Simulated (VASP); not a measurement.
# LuCl3 (I4/mmm) in VASP: notebook

The runs below take LuCl3 through relaxation of cell and atoms, single point, with PBE.

Program: VASP 6.6.1. These are calculated values, not measurements. Logs are shortened: lines on timing, memory, paths and dates and some standing lists are left out, and cuts for length are marked.

### 1 The cell of the first run

The structure is tetragonal, space group I4/mmm (No. 139). The conventional cell has a = 4.527 Å, b = 4.527 Å, c = 7.875 Å, α = 90.00°, β = 90.00°, γ = 90.00°. Lu (site symmetry 4/mmm) is surrounded by 12 Cl at 3.00 to 3.20 Å. Cl (site symmetry -4m2) has 4 Lu at 3.00 Å and 8 Cl at 3.00 to 3.20 Å as nearest neighbours. Cl (site symmetry 4/mmm) has 8 Cl at 3.00 Å and 4 Lu at 3.20 Å as nearest neighbours.

The cell was built by a generator and needn't be a form met in nature.

### 2 Relaxation of cell and atoms, PBE (species swapped into the KRb3 type (I4/mmm, No. 139))

Contents of INCAR:

```
PREC     = Accurate       # precision mode
ENCUT    = 600            # plane-wave cutoff, eV
EDIFF    = 1E-7           # SCF threshold, eV
ISMEAR   = 0              # smearing method
SIGMA    = 0.1            # smearing width, eV
LREAL    = False          # projectors in reciprocal space
LASPH    = True           # aspherical terms in the spheres
NELM     = 100            # most SCF steps
ALGO     = Normal         # electronic algorithm
ISIF     = 3              # what is computed and relaxed
LWAVE    = False          # write WAVECAR
LCHARG   = False          # write CHGCAR
GGA      = PE             # functional
IBRION   = 2              # ionic algorithm
NSW      = 90             # ionic steps
EDIFFG   = -0.04          # ionic threshold
```

Contents of KPOINTS:

```
regular mesh
0
Gamma
  6 6 6
```

Contents of POSCAR:

```
LuCl3
1.0
   -2.2633536554      2.2633536554      3.9374721651
    2.2633536554     -2.2633536554      3.9374721651
    2.2633536554      2.2633536554     -3.9374721651
Lu Cl
1 3
Direct
    0.0000000000      0.0000000000      0.0000000000
    0.7500000000      0.2500000000      0.5000000000
    0.2500000000      0.7500000000      0.5000000000
    0.5000000000      0.5000000000      0.0000000000
```

Potentials or basis: VASP PAW PBE potentials, release 64 (Lu, Cl).

Run with:

```
cat potpaw_PBE.64/Lu/POTCAR potpaw_PBE.64/Cl/POTCAR > POTCAR
mpirun -np 1 vasp_std > vasp.out
```

OUTCAR:

```text
PREC = Accurate
   ENCUT = 600
   EDIFF = 1E-7
   ISMEAR = 0
   LREAL = False
   LASPH = True
   NELM = 100
   ISIF = 3
   GGA = PE
   IBRION = 2
   NSW = 90
   EDIFFG = -0.04

 ion  position               nearest neighbor table
   1  0.000  0.000  0.000-   2 3.00   3 3.00   2 3.00   3 3.00   2 3.00   3 3.00   2 3.00   3 3.00
                             4 3.20   4 3.20   4 3.20   4 3.20
   2  0.750  0.250  0.500-   1 3.00   1 3.00   1 3.00   1 3.00
   3  0.250  0.750  0.500-   1 3.00   1 3.00   1 3.00   1 3.00
   4  0.500  0.500  0.000-   1 3.20   1 3.20   1 3.20   1 3.20

  LATTYP: Found a body centered tetragonal cell.
 ALAT       =     4.5267073108
 C/A-ratio  =     1.7396628033

  Lattice vectors:

 A1 = (  -2.2633536554,   2.2633536554,   3.9374721651)
 A2 = (   2.2633536554,  -2.2633536554,   3.9374721651)
 A3 = (   2.2633536554,   2.2633536554,  -3.9374721651)

Analysis of symmetry for initial positions (statically):
=====================================================================
 Subroutine PRICEL returns:
 Original cell was already a primitive cell.

 Routine SETGRP: Setting up the symmetry group for a
 body centered tetragonal supercell.

 Subroutine GETGRP returns: Found 16 space group operations
 (whereof 16 operations were pure point group operations)
 out of a pool of 16 trial point group operations.

The static configuration has the point symmetry D_4h.

Analysis of symmetry for dynamics (positions and initial velocities):
=====================================================================
 Subroutine PRICEL returns:
 Original cell was already a primitive cell.

 Routine SETGRP: Setting up the symmetry group for a
 body centered tetragonal supercell.

 Subroutine GETGRP returns: Found 16 space group operations
 (whereof 16 operations were pure point group operations)
 out of a pool of 16 trial point group operations.

The dynamic configuration has the point symmetry D_4h.

 Subroutine INISYM returns: Found 16 space group operations
 (whereof 16 operations are pure point group operations),
 and found     1 'primitive' translations

----------------------------------------------------------------------------------------

                                     Primitive cell

  volume of cell :      80.6831

  direct lattice vectors                    reciprocal lattice vectors
    -2.263353655  2.263353655  3.937472165     0.000000000  0.220911124  0.126985025
     2.263353655 -2.263353655  3.937472165     0.220911124  0.000000000  0.126985025
     2.263353655  2.263353655 -3.937472165     0.220911124  0.220911124  0.000000000

  length of vectors
     5.074369576  5.074369576  5.074369576     0.254807616  0.254807616  0.312415508

  position of ions in fractional coordinates (direct lattice)
     0.000000000  0.000000000  0.000000000
     0.750000000  0.250000000  0.500000000
     0.250000000  0.750000000  0.500000000
     0.500000000  0.500000000  0.000000000

  ion indices of the primitive-cell ions
   primitive index   ion index
                 1           1
                 2           2
                 3           3
                 4           4

----------------------------------------------------------------------------------------

 KPOINTS: regular mesh

Automatic generation of k-mesh.
 Grid dimensions read from file:
 generate k-points for:    6    6    6

 Generating k-lattice:

  Cartesian coordinates                     Fractional coordinates (reciprocal lattice)
     0.000000000  0.036818521  0.021164171     0.166666667 -0.000000000  0.000000000
     0.036818521  0.000000000  0.021164171    -0.000000000  0.166666667  0.000000000
     0.036818521  0.036818521  0.000000000     0.000000000  0.000000000  0.166666667

  Length of vectors
     0.042467936  0.042467936  0.052069251

  Shift w.r.t. Gamma in fractional coordinates (k-lattice)
     0.000000000  0.000000000  0.000000000

 Subroutine IBZKPT returns following result:
 ===========================================

 Found     30 irreducible k-points:

 Following reciprocal coordinates:
            Coordinates               Weight
  0.000000  0.000000  0.000000      1.000000
  0.166667  0.000000  0.000000      8.000000
  0.333333  0.000000  0.000000      8.000000
  0.500000  0.000000 -0.000000      4.000000
  0.166667  0.166667  0.000000      8.000000
  0.333333  0.166667 -0.000000     16.000000
[... 16 lines left out ...]
 -0.333333 -0.333333  0.166667      8.000000
 -0.166667 -0.333333  0.166667      8.000000
 [... further k-points ...]
   k-points           NKPTS =     30   k-points in BZ     NKDIM =     30   number of bands    NBANDS=     27
   number of dos      NEDOS =    301   number of ions     NIONS =      4
   total plane-waves  NPLWV =  74088
   dimension x,y,z NGX =    42 NGY =   42 NGZ =   42
   dimension x,y,z NGXF=    84 NGYF=   84 NGZF=   84
   ions per type =               1   3
   NGX,Y,Z   is equivalent  to a cutoff of  13.76, 13.76, 13.76 a.u.
   NGXF,Y,Z  is equivalent  to a cutoff of  27.52, 27.52, 27.52 a.u.
 SYSTEM =  unknown system
   PREC   = accura    normal or accurate (medium, high low for compatibility)
   ISTART =      0    job   : 0-new  1-cont  2-samecut
   ICHARG =      2    charge: 1-file 2-atom 10-const
   ISPIN  =      1    spin polarized calculation?
   LNONCOLLINEAR =      F non collinear calculations
   LSORBIT =      F    spin-orbit coupling
   LASPH  =      T    aspherical Exc in radial PAW
   ENCUT  =  600.0 eV  44.10 Ry    6.64 a.u.  10.13 10.13 10.13*2*pi/ulx,y,z
   NELM   =    100;   NELMIN=  2; NELMDL= -5     # of ELM steps
   EDIFF  = 0.1E-06   stopping-criterion for ELM
   LREAL  =      F    real-space projection
   EDIFFG = -.4E-01   stopping-criterion for IOM
   NSW    =     90    number of steps for IOM
   IBRION =      2    ionic relax: 0-MD 1-quasi-New 2-CG
   NFREE  =      1    steps in history (QN), initial steepest desc. (CG)
   ISIF   =      3    stress and relaxation
   ISYM   =      2    0-nonsym 1-usesym 2-fastsym
   POTIM  = 0.5000    time-step for ionic-motion
   TEBEG  =    0.0;   TEEND  =   0.0 temperature during run
   PSTRESS=    0.0 pullay stress
   NELECT =      46.0000    total number of electrons
   NUPDOWN=      -1.0000    fix difference up-down
   EMIN   =  10.00;   EMAX   =-10.00  energy-range for DOS
   EFERMI =   0.00;   METHOD = LEGACY
   ISMEAR =     0;   SIGMA  =   0.10  broadening in eV -4-tet -1-fermi 0-gaus
   EFERMI_NEDOS =   21; number of points for ismear=-14 and -15
   IALGO  =     38    algorithm
   IMIX   =      4    mixing-type and parameters
     AMIX     =   0.40;   BMIX     =  1.00
     AMIX_MAG =   1.60;   BMIX_MAG =  1.00
  volume/ion in A,a.u.               =      20.17       136.12
  Fermi-wavevector in a.u.,A,eV,Ry     =   1.357480  2.565265 25.072150  1.842751
  Thomas-Fermi vector in A             =   2.484395
   LORBIT       =      0    0 simple, 1 ext, 2 COOP (PROOUT), +10 PAW based schemes
   GGA     = PE    functional components
   LHFCALC =     F    Hartree Fock is set to
   AEXX    =    0.0000 exact exchange contribution
   IVDW    =     0    specifies the selected vdW correction
   LEPSILON=     F    determine dielectric tensor
   LRPA    =     F    only Hartree local field effects (RPA)
 conjugate gradient relaxation of ions
 non-spin polarized calculation
 Gauss-broadening in eV      SIGMA  =   0.10
  energy-cutoff  :      600.00
  volume of cell :       80.68
 maximum number of plane-waves:      2719
 NGX is ok and might be reduce to    42
   NGX = 21   NGY = 21   NGZ = 21

 number of electron      45.9999994 magnetization

 Free energy of the ion-electron system (eV)
  ---------------------------------------------------
  ext. energy  EPLUGINS =         0.00000000
  ---------------------------------------------------
  free energy    TOTEN  =       -16.07633479 eV

  energy without entropy =      -16.07633479  energy(sigma->0) =      -16.07633479

 E-fermi :   3.9826     XC(G=0): -10.4579

 val. band max:        3.5566968807   @ k =   0.5000   0.5000  -0.0000
 cond. band min:       5.6173143327   @ k =   0.0000   0.0000   0.0000
 fundamental gap:      2.0606174520
 Fermi energy:         3.9825541873

 k-point     1 :       0.0000    0.0000    0.0000
  band No.  band energies     occupation
      1     -53.2761      2.00000
      2     -23.8334      2.00000
      3     -23.8334      2.00000
      4     -23.8116      2.00000
      5     -12.0868      2.00000
      6     -10.2511      2.00000
[... 19 lines left out ...]
     26       7.0068      0.00000
     27       8.8181      0.00000

 k-point     2 :       0.1667    0.0000    0.0000
  band No.  band energies     occupation
      1     -53.2760      2.00000
      2     -23.8380      2.00000
      3     -23.8334      2.00000
      4     -23.8126      2.00000
      5     -11.9409      2.00000
      6     -10.3464      2.00000
[... 19 lines left out ...]
     26       7.6335      0.00000
     27       8.3705      0.00000

 k-point     3 :       0.3333    0.0000    0.0000
  band No.  band energies     occupation
      1     -53.2759      2.00000
      2     -23.8472      2.00000
      3     -23.8333      2.00000
      4     -23.8144      2.00000
      5     -11.5556      2.00000
      6     -10.6124      2.00000
[... 19 lines left out ...]
     26       7.8427      0.00000
     27       8.4202      0.00000

 k-point     4 :       0.5000    0.0000   -0.0000
  band No.  band energies     occupation
      1     -53.2759      2.00000
      2     -23.8518      2.00000
      3     -23.8333      2.00000
      4     -23.8152      2.00000
      5     -11.1405      2.00000
      6     -10.9632      2.00000
[... 19 lines left out ...]
     26       8.1906      0.00000
     27       8.5755      0.00000

 k-point     5 :       0.1667    0.1667    0.0000
  band No.  band energies     occupation
      1     -53.2760      2.00000
      2     -23.8388      2.00000
      3     -23.8373      2.00000
      4     -23.8143      2.00000
      5     -11.7435      2.00000
      6     -10.4379      2.00000
[... 19 lines left out ...]
     26       7.8164      0.00000
     27       7.9770      0.00000

 k-point     6 :       0.3333    0.1667   -0.0000
  band No.  band energies     occupation
      1     -53.2759      2.00000
      2     -23.8470      2.00000
      3     -23.8377      2.00000
      4     -23.8154      2.00000
      5     -11.3585      2.00000
      6     -10.6722      2.00000
[... 444 lines left out ...]
      1     -53.2759      2.00000
      2     -23.8472      2.00000
      3     -23.8379      2.00000
      4     -23.8184      2.00000
      5     -11.1048      2.00000
      6     -10.7488      2.00000
[... 19 lines left out ...]
     26       7.6585      0.00000
     27       7.8268      0.00000

 k-point    22 :      -0.1667    0.5000    0.1667
  band No.  band energies     occupation
      1     -53.2759      2.00000
      2     -23.8478      2.00000
      3     -23.8339      2.00000
      4     -23.8179      2.00000
      5     -11.2836      2.00000
      6     -10.7228      2.00000
[... 19 lines left out ...]
     26       7.8977      0.00000
     27       8.0014      0.00000

 k-point    23 :      -0.3333   -0.3333    0.1667
  band No.  band energies     occupation
      1     -53.2760      2.00000
      2     -23.8390      2.00000
      3     -23.8389      2.00000
      4     -23.8197      2.00000
      5     -11.4303      2.00000
      6     -10.4966      2.00000
[... 19 lines left out ...]
     26       7.3007      0.00000
     27       7.8677      0.00000

 k-point    24 :      -0.1667   -0.3333    0.1667
  band No.  band energies     occupation
      1     -53.2760      2.00000
      2     -23.8390      2.00000
      3     -23.8343      2.00000
      4     -23.8178      2.00000
      5     -11.6896      2.00000
      6     -10.4079      2.00000
[... 19 lines left out ...]
     26       7.3991      0.00000
     27       8.0491      0.00000

 [... further k-points ...]
[... 5 lines left out ...]
  --------------------------------------------------------------------------------------
  -------------------------------------------------------------------------------------
  Total        0.0107519      0.0107519      0.1121659      0.0000000      0.0000000     -0.0000000
  in kB        0.2135071      0.2135071      2.2273531      0.0000000      0.0000000     -0.0000000
  external PRESSURE =       0.8847891 kB  Pullay stress =       0.0000000 kB

 VOLUME and BASIS-vectors are now :
 -----------------------------------------------------------------------------
  energy-cutoff  :      600.00
  volume of cell :       80.68
      direct lattice vectors                 reciprocal lattice vectors
    -2.263353655  2.263353655  3.937472165     0.000000000  0.220911124  0.126985025
     2.263353655 -2.263353655  3.937472165     0.220911124  0.000000000  0.126985025
     2.263353655  2.263353655 -3.937472165     0.220911124  0.220911124  0.000000000

 POSITION                                       TOTAL-FORCE (eV/Angst)
 -----------------------------------------------------------------------------------
      0.00000      0.00000      0.00000        -0.000000     -0.000000     -0.000000
     -0.00000      2.26335      1.96874         0.000000     -0.000000      0.000000
      2.26335     -0.00000      1.96874        -0.000000      0.000000      0.000000
      0.00000      0.00000      3.93747        -0.000000     -0.000000     -0.000000
 -----------------------------------------------------------------------------------
    total drift:                               -0.000000     -0.000000      0.000000

  FREE ENERGIE OF THE ION-ELECTRON SYSTEM (eV)
  ---------------------------------------------------
  free  energy   TOTEN  =       -16.0763347902 eV

  energy  without entropy=      -16.0763347901  energy(sigma->0) =      -16.07633479

 reached required accuracy - stopping structural energy minimisation
```

Wall time 75 s (1 thread of Intel Xeon 6975P-C (Granite Rapids), shared host); peak memory 0.31 GiB.

Results:

```
Free energy             : -16.0763 eV
Pressure after relaxing : 0.1 GPa
Band gap on the k mesh  : 2.06 eV, indirect (least direct gap 2.54 eV)
```

Final structure:
```
Lu Cl
1.0
    -2.26335    2.26335    3.93747
     2.26335   -2.26335    3.93747
     2.26335    2.26335   -3.93747
Lu Cl
1 3
Direct
  0.00000 0.00000 0.00000
  0.75000 0.25000 0.50000
  0.25000 0.75000 0.50000
  0.50000 0.50000 0.00000
```

Caveat: the relaxation stopped at its first step, so nothing moved; spin-orbit coupling is left out, which moves the levels of the heavy elements. A k mesh can miss the band edges.

[end of part 1 of 2]
